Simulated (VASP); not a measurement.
# YSi2 (P6/mmm) in VASP: further runs

The runs below take YSi2 through single point, with PBEsol.

Program: VASP 6.6.1. These are calculated values, not measurements. Logs are shortened: lines on timing, memory, paths and dates and some standing lists are left out, and cuts for length are marked.

## Step 1: The cell of the first run

Symmetry: P6/mmm, No. 191, hexagonal system. The conventional cell has a = 4.261 Å, b = 4.261 Å, c = 3.972 Å, α = 90.00°, β = 90.00°, γ = 120.00°. Within 4.3 Å of Y (site symmetry 6/mmm) lie 12 Si at 3.16 Å and 8 Y at 3.97 to 4.26 Å. Si (site symmetry -6m2) has 3 Si at 2.46 Å and 6 Y at 3.16 Å within 3.2 Å.

## Step 2: Single point, PBEsol (20.82 Å³/atom)

The input, INCAR:

```
PREC = Accurate ; ENCUT = 520
EDIFF = 1E-6 ; ISMEAR = 1
SIGMA = 0.35 ; LREAL = F
LASPH = T ; NELM = 60
ALGO = Normal ; ISIF = 2
LWAVE = F ; LCHARG = T
GGA = PS ; LELF = T
LVHAR = T ; NBANDS = 16
```

The input, KPOINTS:

```
regular mesh
0
Gamma
  12 12 12
```

The input, POSCAR:

```
YSi2
1.0
    4.2614474573      0.0000000000      0.0000000000
   -2.1307237286      3.6905217549      0.0000000000
    0.0000000000      0.0000000000      3.9720951749
Y Si
1 2
Direct
    0.0000000000      0.0000000000      0.0000000000
    0.3333333333      0.6666666667      0.5000000000
    0.6666666667      0.3333333333      0.5000000000
```

Potentials or basis: VASP PAW PBE potentials, release 64 (Y_sv, Si).

Launch:

```bash
$ cat potpaw_PBE.64/Y_sv/POTCAR potpaw_PBE.64/Si/POTCAR > POTCAR
$ mpirun -np 1 vasp_std > vasp.out
```

OUTCAR:

```text
PREC = Accurate
   ENCUT = 520
   EDIFF = 1E-6
   ISMEAR = 1
   LREAL = F
   LASPH = T
   NELM = 60
   ISIF = 2
   GGA = PS

 ion  position               nearest neighbor table
   1  0.000  0.000  0.000-   2 3.16   3 3.16   2 3.16   3 3.16   2 3.16   2 3.16   3 3.16   3 3.16
                             3 3.16   3 3.16   2 3.16   2 3.16
   2  0.333  0.667  0.500-   3 2.46   3 2.46   3 2.46   1 3.16   1 3.16   1 3.16   1 3.16   1 3.16
                             1 3.16
   3  0.667  0.333  0.500-   2 2.46   2 2.46   2 2.46   1 3.16   1 3.16   1 3.16   1 3.16   1 3.16
                             1 3.16

  LATTYP: Found a hexagonal cell.
 ALAT       =     4.2614474573
 C/A-ratio  =     0.9321000000

  Lattice vectors:

 A1 = (   4.2614474573,   0.0000000000,   0.0000000000)
 A2 = (  -2.1307237286,   3.6905217549,   0.0000000000)
 A3 = (   0.0000000000,   0.0000000000,   3.9720951749)

Analysis of symmetry for initial positions (statically):
=====================================================================
 Subroutine PRICEL returns:
 Original cell was already a primitive cell.

 Routine SETGRP: Setting up the symmetry group for a
 hexagonal supercell.

 Subroutine GETGRP returns: Found 24 space group operations
 (whereof 24 operations were pure point group operations)
 out of a pool of 24 trial point group operations.

The static configuration has the point symmetry D_6h.

Analysis of symmetry for dynamics (positions and initial velocities):
=====================================================================
 Subroutine PRICEL returns:
 Original cell was already a primitive cell.

 Routine SETGRP: Setting up the symmetry group for a
 hexagonal supercell.

 Subroutine GETGRP returns: Found 24 space group operations
 (whereof 24 operations were pure point group operations)
 out of a pool of 24 trial point group operations.

The dynamic configuration has the point symmetry D_6h.

 Subroutine INISYM returns: Found 24 space group operations
 (whereof 24 operations are pure point group operations),
 and found     1 'primitive' translations

----------------------------------------------------------------------------------------

                                     Primitive cell

  volume of cell :      62.4690

  direct lattice vectors                    reciprocal lattice vectors
     4.261447457  0.000000000  0.000000000     0.234662051  0.135482198  0.000000000
    -2.130723729  3.690521755  0.000000000     0.000000000  0.270964396  0.000000000
     0.000000000  0.000000000  3.972095175     0.000000000  0.000000000  0.251756304

  length of vectors
     4.261447457  4.261447457  3.972095175     0.270964396  0.270964396  0.251756304

  position of ions in fractional coordinates (direct lattice)
     0.000000000  0.000000000  0.000000000
     0.333333333  0.666666667  0.500000000
     0.666666667  0.333333333  0.500000000

  ion indices of the primitive-cell ions
   primitive index   ion index
                 1           1
                 2           2
                 3           3

----------------------------------------------------------------------------------------

 KPOINTS: regular mesh

Automatic generation of k-mesh.
 Grid dimensions read from file:
 generate k-points for:   12   12   12

 Generating k-lattice:

  Cartesian coordinates                     Fractional coordinates (reciprocal lattice)
     0.019555171  0.011290183  0.000000000     0.083333333  0.000000000  0.000000000
     0.000000000  0.022580366  0.000000000     0.000000000  0.083333333  0.000000000
     0.000000000  0.000000000  0.020979692     0.000000000  0.000000000  0.083333333

  Length of vectors
     0.022580366  0.022580366  0.020979692

  Shift w.r.t. Gamma in fractional coordinates (k-lattice)
     0.000000000  0.000000000  0.000000000

 Subroutine IBZKPT returns following result:
 ===========================================

 Found    133 irreducible k-points:

 Following reciprocal coordinates:
            Coordinates               Weight
  0.000000  0.000000  0.000000      1.000000
  0.083333  0.000000  0.000000      6.000000
  0.166667  0.000000  0.000000      6.000000
  0.250000  0.000000  0.000000      6.000000
  0.333333  0.000000  0.000000      6.000000
  0.416667  0.000000  0.000000      6.000000
[... 16 lines left out ...]
  0.250000  0.000000  0.083333     12.000000
  0.333333  0.000000  0.083333     12.000000
 [... further k-points ...]
   k-points           NKPTS =    133   k-points in BZ     NKDIM =    133   number of bands    NBANDS=     16
   number of dos      NEDOS =    301   number of ions     NIONS =      3
   total plane-waves  NPLWV =  30720
   dimension x,y,z NGX =    32 NGY =   32 NGZ =   30
   dimension x,y,z NGXF=    64 NGYF=   64 NGZF=   60
   ions per type =               1   2
   NGX,Y,Z   is equivalent  to a cutoff of  12.48, 12.48, 12.56 a.u.
   NGXF,Y,Z  is equivalent  to a cutoff of  24.97, 24.97, 25.11 a.u.
 SYSTEM =  unknown system
   PREC   = accura    normal or accurate (medium, high low for compatibility)
   ISTART =      0    job   : 0-new  1-cont  2-samecut
   ICHARG =      2    charge: 1-file 2-atom 10-const
   ISPIN  =      1    spin polarized calculation?
   LNONCOLLINEAR =      F non collinear calculations
   LSORBIT =      F    spin-orbit coupling
   LASPH  =      T    aspherical Exc in radial PAW
   ENCUT  =  520.0 eV  38.22 Ry    6.18 a.u.   7.92  7.92  7.39*2*pi/ulx,y,z
   NELM   =     60;   NELMIN=  2; NELMDL= -5     # of ELM steps
   EDIFF  = 0.1E-05   stopping-criterion for ELM
   LREAL  =      F    real-space projection
   EDIFFG = 0.1E-04   stopping-criterion for IOM
   NSW    =      0    number of steps for IOM
   IBRION =     -1    ionic relax: 0-MD 1-quasi-New 2-CG
   NFREE  =      0    steps in history (QN), initial steepest desc. (CG)
   ISIF   =      2    stress and relaxation
   ISYM   =      2    0-nonsym 1-usesym 2-fastsym
   POTIM  = 0.5000    time-step for ionic-motion
   TEBEG  =    0.0;   TEEND  =   0.0 temperature during run
   PSTRESS=    0.0 pullay stress
   NELECT =      19.0000    total number of electrons
   NUPDOWN=      -1.0000    fix difference up-down
   EMIN   =  10.00;   EMAX   =-10.00  energy-range for DOS
   EFERMI =   0.00;   METHOD = LEGACY
   ISMEAR =     1;   SIGMA  =   0.35  broadening in eV -4-tet -1-fermi 0-gaus
   EFERMI_NEDOS =   21; number of points for ismear=-14 and -15
   IALGO  =     38    algorithm
   IMIX   =      4    mixing-type and parameters
     AMIX     =   0.40;   BMIX     =  1.00
     AMIX_MAG =   1.60;   BMIX_MAG =  1.00
  volume/ion in A,a.u.               =      20.82       140.52
  Fermi-wavevector in a.u.,A,eV,Ry     =   1.100959  2.080511 16.491770  1.212111
  Thomas-Fermi vector in A             =   2.237379
   LORBIT       =      0    0 simple, 1 ext, 2 COOP (PROOUT), +10 PAW based schemes
   GGA     = PS    functional components
   LHFCALC =     F    Hartree Fock is set to
   AEXX    =    0.0000 exact exchange contribution
   IVDW    =     0    specifies the selected vdW correction
   LEPSILON=     F    determine dielectric tensor
   LRPA    =     F    only Hartree local field effects (RPA)
 non-spin polarized calculation
 Methfessel and Paxton  Order N= 1 SIGMA  =   0.35
  energy-cutoff  :      520.00
  volume of cell :       62.47
 maximum number of plane-waves:      1706
 NGX is ok and might be reduce to    32
   NGX = 15   NGY = 15   NGZ = 15

 number of electron      19.0000002 magnetization

 Free energy of the ion-electron system (eV)
  ---------------------------------------------------
  ext. energy  EPLUGINS =         0.00000000
  ---------------------------------------------------
  free energy    TOTEN  =       -19.96636106 eV

  energy without entropy =      -19.96167659  energy(sigma->0) =      -19.96479957

 E-fermi :   6.1700     XC(G=0): -10.3104

 val. band max:        6.1695310338   @ k =   0.1667   0.1667   0.2500
 cond. band min:       6.1888220610   @ k =   0.2500   0.1667   0.1667
 fundamental gap:      0.0192910272
 Fermi energy:         6.1700000070

 k-point     1 :       0.0000    0.0000    0.0000
  band No.  band energies     occupation
      1     -36.6514      2.00000
      2     -16.6516      2.00000
      3     -16.6516      2.00000
      4     -16.6130      2.00000
      5      -5.2488      2.00000
      6       2.9517      2.00000
[... 8 lines left out ...]
     15       9.7200     -0.00000
     16       9.8421     -0.00000

 k-point     2 :       0.0833    0.0000    0.0000
  band No.  band energies     occupation
      1     -36.6510      2.00000
      2     -16.6587      2.00000
      3     -16.6532      2.00000
      4     -16.6121      2.00000
      5      -5.1710      2.00000
      6       2.2465      2.00000
[... 8 lines left out ...]
     15       9.7539     -0.00000
     16       9.9871     -0.00000

 k-point     3 :       0.1667    0.0000    0.0000
  band No.  band energies     occupation
      1     -36.6502      2.00000
      2     -16.6781      2.00000
      3     -16.6575      2.00000
      4     -16.6095      2.00000
      5      -4.9413      2.00000
      6       1.1958      2.00000
[... 8 lines left out ...]
     15       9.6007     -0.00000
     16      10.4072     -0.00000

 k-point     4 :       0.2500    0.0000    0.0000
  band No.  band energies     occupation
      1     -36.6489      2.00000
      2     -16.7042      2.00000
      3     -16.6634      2.00000
      4     -16.6060      2.00000
      5      -4.5701      2.00000
      6       0.1696      2.00000
[... 8 lines left out ...]
     15       9.4071     -0.00000
     16      10.6589     -0.00000

 k-point     5 :       0.3333    0.0000    0.0000
  band No.  band energies     occupation
      1     -36.6477      2.00000
      2     -16.7301      2.00000
      3     -16.6693      2.00000
      4     -16.6025      2.00000
      5      -4.0765      2.00000
      6      -0.7880      2.00000
[... 8 lines left out ...]
     15       9.8176     -0.00000
     16      11.1121     -0.00000

 k-point     6 :       0.4167    0.0000    0.0000
  band No.  band energies     occupation
      1     -36.6469      2.00000
      2     -16.7489      2.00000
      3     -16.6736      2.00000
      4     -16.5999      2.00000
      5      -3.5050      2.00000
      6      -1.6349      2.00000
[... 8 lines left out ...]
     15      10.2128     -0.00000
     16      11.4408     -0.00000

 k-point     7 :       0.5000    0.0000    0.0000
  band No.  band energies     occupation
      1     -36.6465      2.00000
      2     -16.7557      2.00000
      3     -16.6752      2.00000
      4     -16.5989      2.00000
      5      -3.1160      2.00000
      6      -2.1152      2.00000
[... 8 lines left out ...]
     15       9.4382     -0.00000
     16      12.6218     -0.00000

 k-point     8 :       0.0833    0.0833    0.0000
  band No.  band energies     occupation
      1     -36.6504      2.00000
      2     -16.6716      2.00000
      3     -16.6565      2.00000
      4     -16.6103      2.00000
      5      -5.0173      2.00000
      6       1.4976      2.00000
[... 8 lines left out ...]
     15       9.8687     -0.00000
     16       9.9712     -0.00000

 k-point     9 :       0.1667    0.0833    0.0000
  band No.  band energies     occupation
      1     -36.6494      2.00000
      2     -16.6934      2.00000
      3     -16.6626      2.00000
      4     -16.6073      2.00000
      5      -4.7168      2.00000
      6       0.5729      2.00000
[... 8 lines left out ...]
     15       9.7221     -0.00000
     16      10.3470     -0.00000
[... 172 lines left out ...]
 k-point    19 :       0.3333    0.3333    0.0000
  band No.  band energies     occupation
      1     -36.6459      2.00000
      2     -16.7235      2.00000
      3     -16.7235      2.00000
      4     -16.5972      2.00000
      5      -2.3772      2.00000
      6      -2.3772      2.00000
[... 8 lines left out ...]
     15      11.1457     -0.00000
     16      11.6475     -0.00000

 k-point    20 :       0.0000    0.0000    0.0833
  band No.  band energies     occupation
      1     -36.6509      2.00000
      2     -16.6506      2.00000
      3     -16.6506      2.00000
      4     -16.6235      2.00000
      5      -5.1954      2.00000
      6       2.9964      2.00000
[... 8 lines left out ...]
     15       9.5557     -0.00000
     16       9.5557     -0.00000

 k-point    21 :       0.0833    0.0000    0.0833
  band No.  band energies     occupation
      1     -36.6506      2.00000
      2     -16.6577      2.00000
      3     -16.6522      2.00000
      4     -16.6225      2.00000
      5      -5.1191      2.00000
      6       2.2874      2.00000
[... 8 lines left out ...]
     15       9.4272     -0.00000
     16       9.7070     -0.00000

 k-point    22 :       0.1667    0.0000    0.0833
  band No.  band energies     occupation
      1     -36.6497      2.00000
      2     -16.6769      2.00000
      3     -16.6565      2.00000
      4     -16.6196      2.00000
      5      -4.8936      2.00000
      6       1.2307      2.00000
[... 8 lines left out ...]
     15       9.4107     -0.00000
     16      10.1441     -0.00000

 k-point    23 :       0.2500    0.0000    0.0833
  band No.  band energies     occupation
      1     -36.6485      2.00000
      2     -16.7028      2.00000
      3     -16.6624      2.00000
      4     -16.6158      2.00000
      5      -4.5291      2.00000
      6       0.2000      2.00000
[... 8 lines left out ...]
     15       9.6915     -0.00000
     16      10.4966     -0.00000

 k-point    24 :       0.3333    0.0000    0.0833
  band No.  band energies     occupation
      1     -36.6473      2.00000
      2     -16.7284      2.00000
      3     -16.6682      2.00000
      4     -16.6120      2.00000
      5      -4.0449      2.00000
      6      -0.7578      2.00000
[... 8 lines left out ...]
     15       9.9670     -0.00000
     16      10.7754     -0.00000

 [... further k-points ...]
[... 5 lines left out ...]
  --------------------------------------------------------------------------------------
  -------------------------------------------------------------------------------------
  Total       -3.6706644     -3.6706644     -2.3190560     -0.0000000      0.0000000      0.0000000
  in kB      -94.1435800    -94.1435800    -59.4781236     -0.0000000      0.0000000      0.0000000
  external PRESSURE =     -82.5884279 kB  Pullay stress =       0.0000000 kB

 VOLUME and BASIS-vectors are now :
 -----------------------------------------------------------------------------
  energy-cutoff  :      520.00
  volume of cell :       62.47
      direct lattice vectors                 reciprocal lattice vectors
     4.261447457  0.000000000  0.000000000     0.234662051  0.135482198  0.000000000
    -2.130723729  3.690521755  0.000000000     0.000000000  0.270964396  0.000000000
     0.000000000  0.000000000  3.972095175     0.000000000  0.000000000  0.251756304

 POSITION                                       TOTAL-FORCE (eV/Angst)
 -----------------------------------------------------------------------------------
      0.00000      0.00000      0.00000        -0.000000      0.000000      0.000000
     -0.00000      2.46035      1.98605         0.000000     -0.000000      0.000000
      2.13072      1.23017      1.98605        -0.000000      0.000000      0.000000
 -----------------------------------------------------------------------------------
    total drift:                                0.000000     -0.000000      0.000000

  FREE ENERGIE OF THE ION-ELECTRON SYSTEM (eV)
  ---------------------------------------------------
  free  energy   TOTEN  =       -19.9663610644 eV

  energy  without entropy=      -19.9616765949  energy(sigma->0) =      -19.96479957
```

Run time: 69 s. Hardware: 1 thread of AMD EPYC 9R45 (Zen 5), shared host; peak memory 0.26 GiB.

Results:

| Property | Result |
| --- | --- |
| Free energy | -19.9664 eV |
| Pressure | -8.3 GPa |
| Band gap on the k mesh | zero (an odd number of electrons rules out a gap without spin polarisation) |

Caveat: the cell stands under tension; so wide a smearing shifts energies and pressures; the PAW data sets were made with another functional, which shifts forces and pressure a little.

## Step 3: Single point, PBEsol (21.57 Å³/atom)

This run uses another cell than the first one, of 21.57 Å³/atom.

The input, INCAR:

```
PREC = Accurate
ENCUT = 520
EDIFF = 1E-6
ISMEAR = 1
SIGMA = 0.35
LREAL = F
LASPH = T
NELM = 80
ALGO = Normal
ISIF = 2
LWAVE = F
LCHARG = F
GGA = PS
NBANDS = 16
```

KPOINTS is that of step 2.

The input, POSCAR:

```
YSi2
1.0
    4.2685589270      0.0000000000      0.0000000000
   -2.1342794635      3.6966804684      0.0000000000
    0.0000000000      0.0000000000      4.1003204477
Y Si
1 2
Direct
    0.0000000000      0.0000000000      0.0000000000
    0.3333333333      0.6666666667      0.5000000000
    0.6666666667      0.3333333333      0.5000000000
```

Potentials or basis: VASP PAW PBE potentials, release 64 (Y_sv, Si).

Launch:

```bash
$ cat potpaw_PBE.64/Y_sv/POTCAR potpaw_PBE.64/Si/POTCAR > POTCAR
$ mpirun -np 1 vasp_std > vasp.out
```

Wall time 74 s (1 thread of AMD EPYC 9R45 (Zen 5), shared host); peak memory 0.27 GiB.

Results (log left out):

```
Free energy            : -19.8584 eV
Pressure               : -9.9 GPa
Band gap on the k mesh : zero (an odd number of electrons rules out a gap without spin polarisation)
```

Stress tensor (GPa, compression positive):
```
-10.31   0.00   0.00
  0.00 -10.31   0.00
  0.00   0.00  -9.04
```

Levels at points of the mesh, in eV from the Fermi level:
```tsv
k point	band 5	band 6	band 7	band 8	band 9	band 10	band 11	band 12	band 13	band 14
(0.00, 0.00, 0.00)	-11.31	-3.07	-3.07	-1.91	-1.83	-1.04	1.02	1.02	2.32	2.32
(0.50, 0.00, 0.00)	-9.23	-8.17	-3.59	-2.39	-1.98	0.98	1.57	2.22	2.53	2.95
(0.00, 0.00, 0.50)	-10.47	-5.50	-2.25	-2.25	-1.05	-0.92	-0.92	0.67	0.67	2.27
(0.50, 0.00, 0.50)	-9.23	-7.31	-4.04	-3.02	-2.97	-0.50	2.97	3.13	3.67	3.72
```

Caveat: the cell stands under tension; so wide a smearing shifts energies and pressures; the PAW data sets were made with another functional, which shifts forces and pressure a little.

[end of part 1 of 2]

The gap in the log of VASP goes by the Fermi energy; the results here count the filled bands.